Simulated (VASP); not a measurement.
A run of VASP 6.6.1:

INCAR

```
SYSTEM = Li2H2SO5
ALGO = Fast ; EDIFF = 1E-8
ENCUT = 520 ; GGA = PE
ISIF = 2 ; ISMEAR = -1
LASPH = .TRUE. ; LCHARG = .FALSE.
LEFG = .TRUE. ; LREAL = Auto
LWAVE = .FALSE. ; NBANDS = 60
NELM = 60 ; PREC = Accurate
SIGMA = 0.02
```

File KPOINTS:

```
k-points
0
G
  4 4 3
  0 0 0
```

POSCAR

```
Li2H2SO5
1.0
    5.5558940000      0.0000000000      0.0000000000
    0.0000000000      4.9039900000      0.0000000000
   -2.4327480000      0.0000000000      7.9037190000
Li H S O
4 4 2 10
Direct
    0.4397340000      0.0105760000      0.6051020000
    0.3033140000      0.5009710000      0.9932120000
    0.5602660000      0.5105760000      0.3948980000
    0.6966860000      0.0009710000      0.0067880000
    0.0049390000      0.3665280000      0.4403720000
    0.9697090000      0.6145160000      0.3095420000
    0.9950610000      0.8665280000      0.5596280000
    0.0302910000      0.1145160000      0.6904580000
    0.7066770000      0.4973720000      0.7915140000
    0.2933230000      0.9973720000      0.2084860000
    0.5647950000      0.3874190000      0.6216100000
    0.4352050000      0.8874190000      0.3783900000
    0.0871130000      0.0369780000      0.5981760000
    0.3990090000      0.8760770000      0.0780170000
    0.6731430000      0.7997110000      0.7903150000
    0.3268570000      0.2997110000      0.2096850000
    0.6009910000      0.3760770000      0.9219830000
    0.9128870000      0.5369780000      0.4018240000
    0.9763940000      0.4246510000      0.8286090000
    0.0236060000      0.9246510000      0.1713910000
```

Potentials or basis: VASP PAW PBE potentials, release 64 (Li_sv, H, S, O).

Run with:

```bash
$ cat potpaw_PBE.64/Li_sv/POTCAR potpaw_PBE.64/H/POTCAR potpaw_PBE.64/S/POTCAR potpaw_PBE.64/O/POTCAR > POTCAR
$ mpirun -np 1 vasp_std > vasp.out
```

Hardware: 1 thread of AMD EPYC 9R45 96-Core Processor (Zen 5), with other jobs on the host.

Q: Estimate the wall time of this run.

A: It took 8.6 min on 1 thread of AMD EPYC 9R45 96-Core Processor (Zen 5) (shared host), peak memory 0.36 GiB. Counts: scf iterations 33, k points 21.
